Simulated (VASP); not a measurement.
# GaN in VASP: a series of runs

Runs on GaN. Level: PBE. Tasks: single point.

All numbers are computed with VASP 6.6.1; they aren't measurements. Logs are shortened: lines on timing, memory, paths and dates and some standing lists are left out, and cuts for length are marked.

**The experiment to reproduce.**

“Studying electronic properties in GaN without electrical contacts using γ-γ vs e−-γ Perturbed Angular Correlations”, 2019, pmc:6823545 quotes, for a bulk crystal of GaN: band gap 3.503 ± 0.005 eV (direct).

The runs below are set against these values where they give the same quantity.

## (1) The cell of the first run

The structure is hexagonal, space group P6_3mc (No. 186). The conventional cell has a = 3.219 Å, b = 3.219 Å, c = 5.243 Å, α = 90.00°, β = 90.00°, γ = 120.00°. Ga (site symmetry 3m) has 4 N at 1.97 to 1.98 Å within 2.6 Å. N (site symmetry 3m) has 4 Ga at 1.97 to 1.98 Å within 2.6 Å.

## (2) Single point, PBE

Input file INCAR:

```
SYSTEM = GaN
PREC = Accurate ; ENCUT = 520
EDIFF = 1E-6 ; ISMEAR = 0
SIGMA = 0.05 ; LREAL = .FALSE.
LASPH = .TRUE. ; NELM = 100
ALGO = Normal ; ISIF = 2
LWAVE = .FALSE. ; LCHARG = .TRUE.
GGA = PE ; LELF = .TRUE.
LVHAR = .TRUE. ; NBANDS = 46
```

Input file KPOINTS:

```
Automatic mesh
0
G
  8 6 6
  0 0 0
```

Input file POSCAR:

```
GaN
1.0
   -3.2185392732      0.0000000000      0.0000000000
    0.0000000000      0.0000000000     -5.2433778863
    0.0000000001     -5.5746735474      0.0000000000
Ga N
4 4
Direct
    0.5000000000      0.0008633593      0.1666666667
    0.0000000000      0.0008633593      0.6666666667
    0.0000000000      0.5008633593      0.3333333333
    0.5000000000      0.5008633593      0.8333333333
    0.5000000000      0.6241366407      0.1666666667
    0.0000000000      0.6241366407      0.6666666667
    0.0000000000      0.1241366407      0.3333333333
    0.5000000000      0.1241366407      0.8333333333
```

Potentials or basis: VASP PAW PBE potentials, release 64 (Ga_d, N).

Command:

```console
$ cat potpaw_PBE.64/Ga_d/POTCAR potpaw_PBE.64/N/POTCAR > POTCAR
$ mpirun -np 1 vasp_std > vasp.out
```

OUTCAR:

```text
SYSTEM = GaN
   PREC = Accurate
   ENCUT = 520
   EDIFF = 1E-6
   ISMEAR = 0
   LREAL = .FALSE.
   LASPH = .TRUE.
   NELM = 100
   ISIF = 2
   GGA = PE

 ion  position               nearest neighbor table
   1  0.500  0.001  0.167-   7 1.97   7 1.97   8 1.97   5 1.98
   2  0.000  0.001  0.667-   8 1.97   8 1.97   7 1.97   6 1.98
   3  0.000  0.501  0.333-   5 1.97   5 1.97   6 1.97   7 1.98
   4  0.500  0.501  0.833-   6 1.97   6 1.97   5 1.97   8 1.98
   5  0.500  0.624  0.167-   3 1.97   3 1.97   4 1.97   1 1.98
   6  0.000  0.624  0.667-   4 1.97   4 1.97   3 1.97   2 1.98
   7  0.000  0.124  0.333-   1 1.97   1 1.97   2 1.97   3 1.98
   8  0.500  0.124  0.833-   2 1.97   2 1.97   1 1.97   4 1.98

  LATTYP: Found a simple orthorhombic cell.
 ALAT       =     3.2185392732
 B/A-ratio  =     1.6291172613
 C/A-ratio  =     1.7320508076

  Lattice vectors:

 A1 = (  -3.2185392732,   0.0000000000,   0.0000000000)
 A2 = (   0.0000000000,   0.0000000000,  -5.2433778863)
 A3 = (   0.0000000001,  -5.5746735474,   0.0000000000)

Analysis of symmetry for initial positions (statically):
=====================================================================
 Subroutine PRICEL returns following result:

  LATTYP: Found a hexagonal cell.
 ALAT       =     3.2185392732
 C/A-ratio  =     1.6291172613

  Lattice vectors:

 A1 = (  -1.6092696365,  -2.7873367737,   0.0000000000)
 A2 = (  -1.6092696366,   2.7873367737,   0.0000000000)
 A3 = (   0.0000000000,   0.0000000000,  -5.2433778863)

   2 primitive cells build up your supercell.

 Routine SETGRP: Setting up the symmetry group for a
 simple orthorhombic supercell.

 Subroutine GETGRP returns: Found  4 space group operations
 (whereof  2 operations were pure point group operations)
 out of a pool of  8 trial point group operations.

The static configuration has the point symmetry C_1h.
 The point group associated with its full space group is C_2v.

Analysis of symmetry for dynamics (positions and initial velocities):
=====================================================================
 Subroutine PRICEL returns following result:

  LATTYP: Found a hexagonal cell.
 ALAT       =     3.2185392732
 C/A-ratio  =     1.6291172613

  Lattice vectors:

 A1 = (  -1.6092696365,  -2.7873367737,   0.0000000000)
 A2 = (  -1.6092696366,   2.7873367737,   0.0000000000)
 A3 = (   0.0000000000,   0.0000000000,  -5.2433778863)

   2 primitive cells build up your supercell.

 Routine SETGRP: Setting up the symmetry group for a
 simple orthorhombic supercell.

 Subroutine GETGRP returns: Found  4 space group operations
 (whereof  2 operations were pure point group operations)
 out of a pool of  8 trial point group operations.

The dynamic configuration has the point symmetry C_1h.
 The point group associated with its full space group is C_2v.

 Subroutine INISYM returns: Found  4 space group operations
 (whereof  2 operations are pure point group operations),
 and found     2 'primitive' translations

----------------------------------------------------------------------------------------

                                     Primitive cell

  volume of cell :      47.0391

  direct lattice vectors                    reciprocal lattice vectors
    -1.609269637 -2.787336774  0.000000000    -0.310699953 -0.179382701  0.000000000
    -1.609269637  2.787336774  0.000000000    -0.310699953  0.179382701  0.000000000
     0.000000000  0.000000000 -5.243377886     0.000000000  0.000000000 -0.190716752

  length of vectors
     3.218539273  3.218539273  5.243377886     0.358765403  0.358765403  0.190716752

  position of ions in fractional coordinates (direct lattice)
     0.666666667  0.333333333  0.000863359
     0.333333333  0.666666667  0.500863359
     0.666666667  0.333333333  0.624136641
     0.333333333  0.666666667  0.124136641

  ion indices of the primitive-cell ions
   primitive index   ion index
                 1           1
                 2           4
                 3           5
                 4           8

----------------------------------------------------------------------------------------

 KPOINTS: Automatic mesh

Automatic generation of k-mesh.
 Grid dimensions read from file:
 generate k-points for:    8    6    6

 Generating k-lattice:

  Cartesian coordinates                     Fractional coordinates (reciprocal lattice)
    -0.038837494 -0.000000000  0.000000000     0.125000000  0.000000000  0.000000000
     0.000000000  0.000000000 -0.031786125     0.000000000  0.166666667  0.000000000
     0.000000000 -0.029897117  0.000000000     0.000000000  0.000000000  0.166666667

  Length of vectors
     0.038837494  0.031786125  0.029897117

  Shift w.r.t. Gamma in fractional coordinates (k-lattice)
     0.000000000  0.000000000  0.000000000

 Subroutine IBZKPT returns following result:
 ===========================================

 Found     80 irreducible k-points:

 Following reciprocal coordinates:
[... 31 lines left out ...]
   EDIFFG = 0.1E-04   stopping-criterion for IOM
   NSW    =      0    number of steps for IOM
   IBRION =     -1    ionic relax: 0-MD 1-quasi-New 2-CG
   NFREE  =      0    steps in history (QN), initial steepest desc. (CG)
   ISIF   =      2    stress and relaxation
   ISYM   =      2    0-nonsym 1-usesym 2-fastsym
   POTIM  = 0.5000    time-step for ionic-motion
   TEBEG  =    0.0;   TEEND  =   0.0 temperature during run
   PSTRESS=    0.0 pullay stress
   NELECT =      72.0000    total number of electrons
   NUPDOWN=      -1.0000    fix difference up-down
   EMIN   =  10.00;   EMAX   =-10.00  energy-range for DOS
   EFERMI =   0.00;   METHOD = LEGACY
   ISMEAR =     0;   SIGMA  =   0.05  broadening in eV -4-tet -1-fermi 0-gaus
   EFERMI_NEDOS =   21; number of points for ismear=-14 and -15
   IALGO  =     38    algorithm
   IMIX   =      4    mixing-type and parameters
     AMIX     =   0.40;   BMIX     =  1.00
     AMIX_MAG =   1.60;   BMIX_MAG =  1.00
  volume/ion in A,a.u.               =      11.76        79.36
  Fermi-wavevector in a.u.,A,eV,Ry     =   1.497462  2.829793 30.509608  2.242393
  Thomas-Fermi vector in A             =   2.609347
   LORBIT       =      0    0 simple, 1 ext, 2 COOP (PROOUT), +10 PAW based schemes
   GGA     = PE    functional components
   LHFCALC =     F    Hartree Fock is set to
   AEXX    =    0.0000 exact exchange contribution
   IVDW    =     0    specifies the selected vdW correction
   LEPSILON=     F    determine dielectric tensor
   LRPA    =     F    only Hartree local field effects (RPA)
 non-spin polarized calculation
 Gauss-broadening in eV      SIGMA  =   0.05
  energy-cutoff  :      520.00
  volume of cell :       94.08
 maximum number of plane-waves:      2568
 NGX is ok and might be reduce to    24
   NGX = 11   NGY = 19   NGZ = 21

 number of electron      71.9999977 magnetization

 Free energy of the ion-electron system (eV)
  ---------------------------------------------------
  ext. energy  EPLUGINS =         0.00000000
  ---------------------------------------------------
  free energy    TOTEN  =       -48.65557233 eV

  energy without entropy =      -48.65557233  energy(sigma->0) =      -48.65557233

 E-fermi :   5.2308     XC(G=0): -11.5143

 val. band max:        5.0071443543   @ k =   0.0000   0.0000   0.0000
 cond. band min:       6.7221204876   @ k =   0.0000   0.0000   0.0000
 fundamental gap:      1.7149761334
 Fermi energy:         5.2307785461

 k-point     1 :       0.0000    0.0000    0.0000
  band No.  band energies     occupation
      1     -10.7270      2.00000
      2      -9.9113      2.00000
      3      -9.9042      2.00000
      4      -9.7592      2.00000
      5      -8.4132      2.00000
      6      -8.3988      2.00000
[... 38 lines left out ...]
     45      14.7354      0.00000
     46      15.1723      0.00000

 k-point     2 :       0.1250    0.0000    0.0000
  band No.  band energies     occupation
      1     -10.6202      2.00000
      2      -9.8843      2.00000
      3      -9.8786      2.00000
      4      -9.7607      2.00000
      5      -8.4018      2.00000
      6      -8.3839      2.00000
[... 1070 lines left out ...]
 k-point    24 :       0.3750    0.0000    0.1667
  band No.  band energies     occupation
      1     -10.0574      2.00000
      2      -9.8372      2.00000
      3      -9.7778      2.00000
      4      -9.7689      2.00000
      5      -8.3900      2.00000
      6      -8.3508      2.00000
[... 38 lines left out ...]
     45      14.5112      0.00000
     46      14.6439      0.00000

 [... further k-points ...]

------------------------ aborting loop because EDIFF is reached ----------------------------------------

  FORCE on cell =-STRESS in cart. coord.  units (eV):
  Direction    XX          YY          ZZ          XY          YZ          ZX
  --------------------------------------------------------------------------------------
  -------------------------------------------------------------------------------------
  Total        0.0637708      0.0620403      0.0796757     -0.0000000      0.0000000      0.0000000
  in kB        1.0860326      1.0565628      1.3568968     -0.0000000      0.0000000      0.0000000
  external PRESSURE =       1.1664974 kB  Pullay stress =       0.0000000 kB

 VOLUME and BASIS-vectors are now :
 -----------------------------------------------------------------------------
  energy-cutoff  :      520.00
  volume of cell :       94.08
      direct lattice vectors                 reciprocal lattice vectors
    -3.218539273  0.000000000  0.000000000    -0.310699953 -0.000000000  0.000000000
     0.000000000  0.000000000 -5.243377886     0.000000000  0.000000000 -0.190716752
     0.000000000 -5.574673547  0.000000000     0.000000000 -0.179382701  0.000000000

 POSITION                                       TOTAL-FORCE (eV/Angst)
 -----------------------------------------------------------------------------------
     -1.60927     -0.92911     -0.00453         0.000000     -0.000377     -0.000475
      0.00000     -3.71645     -0.00453         0.000000     -0.000377     -0.000475
      0.00000     -1.85822     -2.62622        -0.000000      0.000377     -0.000475
     -1.60927     -4.64556     -2.62622        -0.000000      0.000377     -0.000475
     -1.60927     -0.92911     -3.27258         0.000000     -0.000131      0.000475
      0.00000     -3.71645     -3.27258         0.000000     -0.000131      0.000475
      0.00000     -1.85822     -0.65090        -0.000000      0.000131      0.000475
     -1.60927     -4.64556     -0.65090        -0.000000      0.000131      0.000475
 -----------------------------------------------------------------------------------
    total drift:                               -0.000000     -0.000023     -0.002499

  FREE ENERGIE OF THE ION-ELECTRON SYSTEM (eV)
  ---------------------------------------------------
  free  energy   TOTEN  =       -48.6555723293 eV

  energy  without entropy=      -48.6555723293  energy(sigma->0) =      -48.65557233
```

Run time: 3.1 min. Hardware: 1 thread of AMD EPYC 9R45 (Zen 5), shared host; peak memory 0.33 GiB.

Results:

| Quantity | Value |
| --- | --- |
| Free energy | -48.6556 eV |
| Pressure | 0.1 GPa |
| Band gap on the k mesh | 1.72 eV |

Levels at points of the mesh, in eV from the valence-band top:
```
           k point  band 34  band 35  band 36  band 37  band 38  band 39
(0.00, 0.00, 0.00)    -0.04     0.00     0.00     1.71     4.06     4.98
(0.50, 0.00, 0.00)    -2.02    -1.84    -1.84     5.75     5.75     6.41
(0.00, 0.50, 0.00)    -0.51    -0.51    -0.51     4.06     4.06     4.31
(0.50, 0.50, 0.00)    -1.58    -1.58    -1.58     5.72     5.72     5.72
(0.00, 0.00, 0.50)    -0.68    -0.48    -0.48     4.11     4.11     5.76
(0.50, 0.00, 0.50)    -2.11    -0.96    -0.96     4.98     4.98     5.37
(0.00, 0.50, 0.50)    -1.24    -1.24    -1.24     5.10     5.10     5.10
(0.50, 0.50, 0.50)    -1.83    -1.83    -1.83     4.31     4.31     4.31
```

## (3) Single point, PBE (atoms displaced along several vibrational modes)

Input file INCAR:

```
SYSTEM = GaN
PREC = Accurate
ENCUT = 520
EDIFF = 1E-7
ISMEAR = 0
SIGMA = 0.05
LREAL = .False.
LASPH = .True.
NELM = 100
ALGO = Normal
ISIF = 2
LWAVE = .False.
LCHARG = .True.
GGA = PE
LELF = .True.
LVHAR = .True.
NBANDS = 46
```

Input file KPOINTS:

```
regular mesh
0
Gamma
  8 6 6
  0 0 0
```

Input file POSCAR:

```
GaN
1.0
   -3.2185392732      0.0000000000      0.0000000000
    0.0000000000      0.0000000000     -5.2433778863
    0.0000000001     -5.5746735474      0.0000000000
Ga N
4 4
Direct
    0.5000000000      0.0057102043      0.1693439159
    0.0000000000      0.0035260616      0.6639838685
    0.0000000000      0.5035260616      0.3360161315
    0.5000000000      0.5057102043      0.8306560841
    0.5000000000      0.6049724626      0.1671021266
    0.0000000000      0.6059203542      0.6661960370
    0.0000000000      0.1059203542      0.3338039630
    0.5000000000      0.1049724626      0.8328978734
```

Potentials or basis: VASP PAW PBE potentials, release 64 (Ga_d, N).

Command:

```console
$ cat potpaw_PBE.64/Ga_d/POTCAR potpaw_PBE.64/N/POTCAR > POTCAR
$ mpirun -np 1 vasp_std > vasp.out
```

Wall time 5.8 min (1 thread of AMD EPYC 7R43 (Zen 3), shared host); peak memory 0.35 GiB.

Results (log left out):

```yaml
Free_energy: -48.4049 eV
Pressure: 1.2 GPa
Largest_force: 1.066 eV/Å
Band_gap_on_the_k_mesh: 1.57 eV
```

Forces in eV/Å, atoms in the order of the input:
```
Ga   0.000  0.390  0.992
Ga   0.000 -0.403  0.812
Ga   0.000  0.403  0.812
Ga   0.000 -0.390  0.992
N    0.000  0.022 -0.872
N    0.000 -0.038 -0.932
N    0.000  0.038 -0.932
N    0.000 -0.022 -0.872
```

Stress tensor (GPa, compression positive):
```
 3.74  0.00  0.00
 0.00  3.76  0.00
 0.00  0.00 -3.85
```

Levels at points of the mesh, in eV from the valence-band top:
```csv
k point,band 33,band 34,band 35,band 36,band 37,band 38,band 39,band 40
"(0.00, 0.00, 0.00)",-1.16,-0.30,-0.30,0.00,1.57,3.68,4.71,5.18
"(0.50, 0.00, 0.00)",-2.53,-2.50,-1.74,-1.62,5.92,6.10,6.18,6.25
"(0.00, 0.50, 0.00)",-0.75,-0.75,-0.75,-0.75,3.86,3.86,4.23,4.23
"(0.50, 0.50, 0.00)",-1.60,-1.60,-1.47,-1.47,5.49,5.49,5.58,5.58
"(0.00, 0.00, 0.50)",-0.91,-0.83,-0.59,-0.54,3.90,3.96,5.43,5.45
"(0.50, 0.00, 0.50)",-1.97,-1.89,-1.46,-1.40,4.63,4.79,5.14,5.22
"(0.00, 0.50, 0.50)",-1.65,-1.65,-1.45,-1.45,4.93,4.93,5.04,5.04
"(0.50, 0.50, 0.50)",-1.81,-1.81,-1.69,-1.69,4.16,4.16,4.29,4.29
```

Caveat: the cell differs from its parent crystal (atoms displaced along several vibrational modes); the stress differs along the axes, from -4 to 4 GPa; forces of over 1 eV/Å act on the atoms, so gaps and moduli don't describe the material at rest.

## (4) Single point, PBE (atoms displaced along several vibrational modes)

Input file INCAR:

```
  PREC = Accurate
  ENCUT = 520
  EDIFF = 1E-7
  ISMEAR = 0
  SIGMA = 0.05
  LREAL = F
  LASPH = T
  NELM = 60
  ALGO = Normal
  ISIF = 2
  LWAVE = F
  LCHARG = F
  GGA = PE
  NBANDS = 46
```

Input file KPOINTS:

```
Automatic mesh
0
Gamma
  8 6 6
```

Input file POSCAR:

```
GaN
1.0
   -3.2185392732      0.0000000000      0.0000000000
    0.0000000000      0.0000000000     -5.2433778863
    0.0000000001     -5.5746735474      0.0000000000
Ga N
4 4
Direct
    0.5000000000      0.0048905280      0.1747061830
    0.0000000000     -0.0016618999      0.6586260406
    0.0000000000      0.4983381001      0.3413739594
    0.5000000000      0.5048905280      0.8252938170
    0.5000000000      0.6189767568      0.1680222840
    0.0000000000      0.6218204316      0.6653040154
    0.0000000000      0.1218204316      0.3346959846
    0.5000000000      0.1189767568      0.8319777160
```

Command:

```console
$ cat potpaw_PBE.64/Ga_d/POTCAR potpaw_PBE.64/N/POTCAR > POTCAR
$ mpirun -np 1 vasp_std > vasp.out
```

It took 7.3 min on 1 thread of AMD EPYC 7R43 (Zen 3), shared host; peak memory 0.34 GiB.

The run converged. Its results:

```yaml
Free_energy: -48.5348 eV
Pressure: 0.5 GPa
Largest_force: 1.209 eV/Å
Band_gap_on_the_k_mesh: 1.69 eV
```

Forces on the atoms (eV/Å):
```
Ga   0.000  1.041  0.616
Ga   0.000 -1.105 -0.117
Ga   0.000  1.105 -0.117
Ga   0.000 -1.041  0.616
N    0.000 -0.003 -0.251
N    0.000 -0.089 -0.248
N    0.000  0.089 -0.248
N    0.000  0.003 -0.251
```

Stress tensor (GPa, compression positive):
```
 1.11  0.00  0.00
 0.00  1.18  0.00
 0.00  0.00 -0.87
```

Levels at points of the mesh, in eV from the valence-band top:
| k point | band 33 | band 34 | band 35 | band 36 | band 37 | band 38 | band 39 | band 40 |
| --- | --- | --- | --- | --- | --- | --- | --- | --- |
| (0.00, 0.00, 0.00) | -0.75 | -0.04 | -0.02 | 0.00 | 1.69 | 3.98 | 4.95 | 5.36 |
| (0.50, 0.00, 0.00) | -2.13 | -2.05 | -1.98 | -1.60 | 5.56 | 6.09 | 6.28 | 6.47 |
| (0.00, 0.50, 0.00) | -0.53 | -0.53 | -0.49 | -0.49 | 4.00 | 4.00 | 4.35 | 4.35 |
| (0.50, 0.50, 0.00) | -1.74 | -1.74 | -1.38 | -1.38 | 5.55 | 5.55 | 5.84 | 5.84 |
| (0.00, 0.00, 0.50) | -0.70 | -0.60 | -0.57 | -0.40 | 3.97 | 4.17 | 5.68 | 5.74 |
| (0.50, 0.00, 0.50) | -2.17 | -1.94 | -1.12 | -0.95 | 4.70 | 5.17 | 5.23 | 5.45 |
| (0.00, 0.50, 0.50) | -1.58 | -1.58 | -1.00 | -1.00 | 4.92 | 4.92 | 5.25 | 5.25 |
| (0.50, 0.50, 0.50) | -1.85 | -1.85 | -1.59 | -1.59 | 4.09 | 4.09 | 4.51 | 4.51 |

Caveat: the cell differs from its parent crystal (atoms displaced along several vibrational modes); forces of over 1 eV/Å act on the atoms, so gaps and moduli don't describe the material at rest.

## (5) Summary

```csv
cell,gap on the mesh (eV),pressure (GPa),largest force (eV/Å)
"as given, atomic positions A",1.72,0.1,-
"as given, atomic positions B",1.57,1.2,1.07
"as given, atomic positions C",1.69,0.5,1.21
```

Alike in all rows: task single point; level PBE; potentials or basis VASP PAW PBE potentials, release 64 (Ga_d, N); no spin polarisation; k mesh 8 × 6 × 6; cutoff (eV) 520; smearing gaussian 0.05 eV.

Caveats: forces of over 1 eV/Å act on the atoms, so gaps and moduli don't describe the material at rest (at least some runs); the stress differs along the axes, from -4 to 4 GPa (at least some runs).

Absolute energies hang on the potentials; compare differences alone.

## (6) Comparison with measurements

Step 2. Measured gap of GaN: 3.503 eV (direct; quoted in “Studying electronic properties in GaN without electrical contacts using γ-γ vs e−-γ Perturbed Angular Correlations”, 2019, pmc:6823545). This calculation gives 1.72 eV (-1.79 eV). So large a miss can be the level of theory's own, or it may mean another phase, state or a wrong row. Spin-orbit coupling on Ga is left out. The value is that of PBE, without temperature or zero-point motion. Semilocal functionals fall short of measured gaps as a rule.
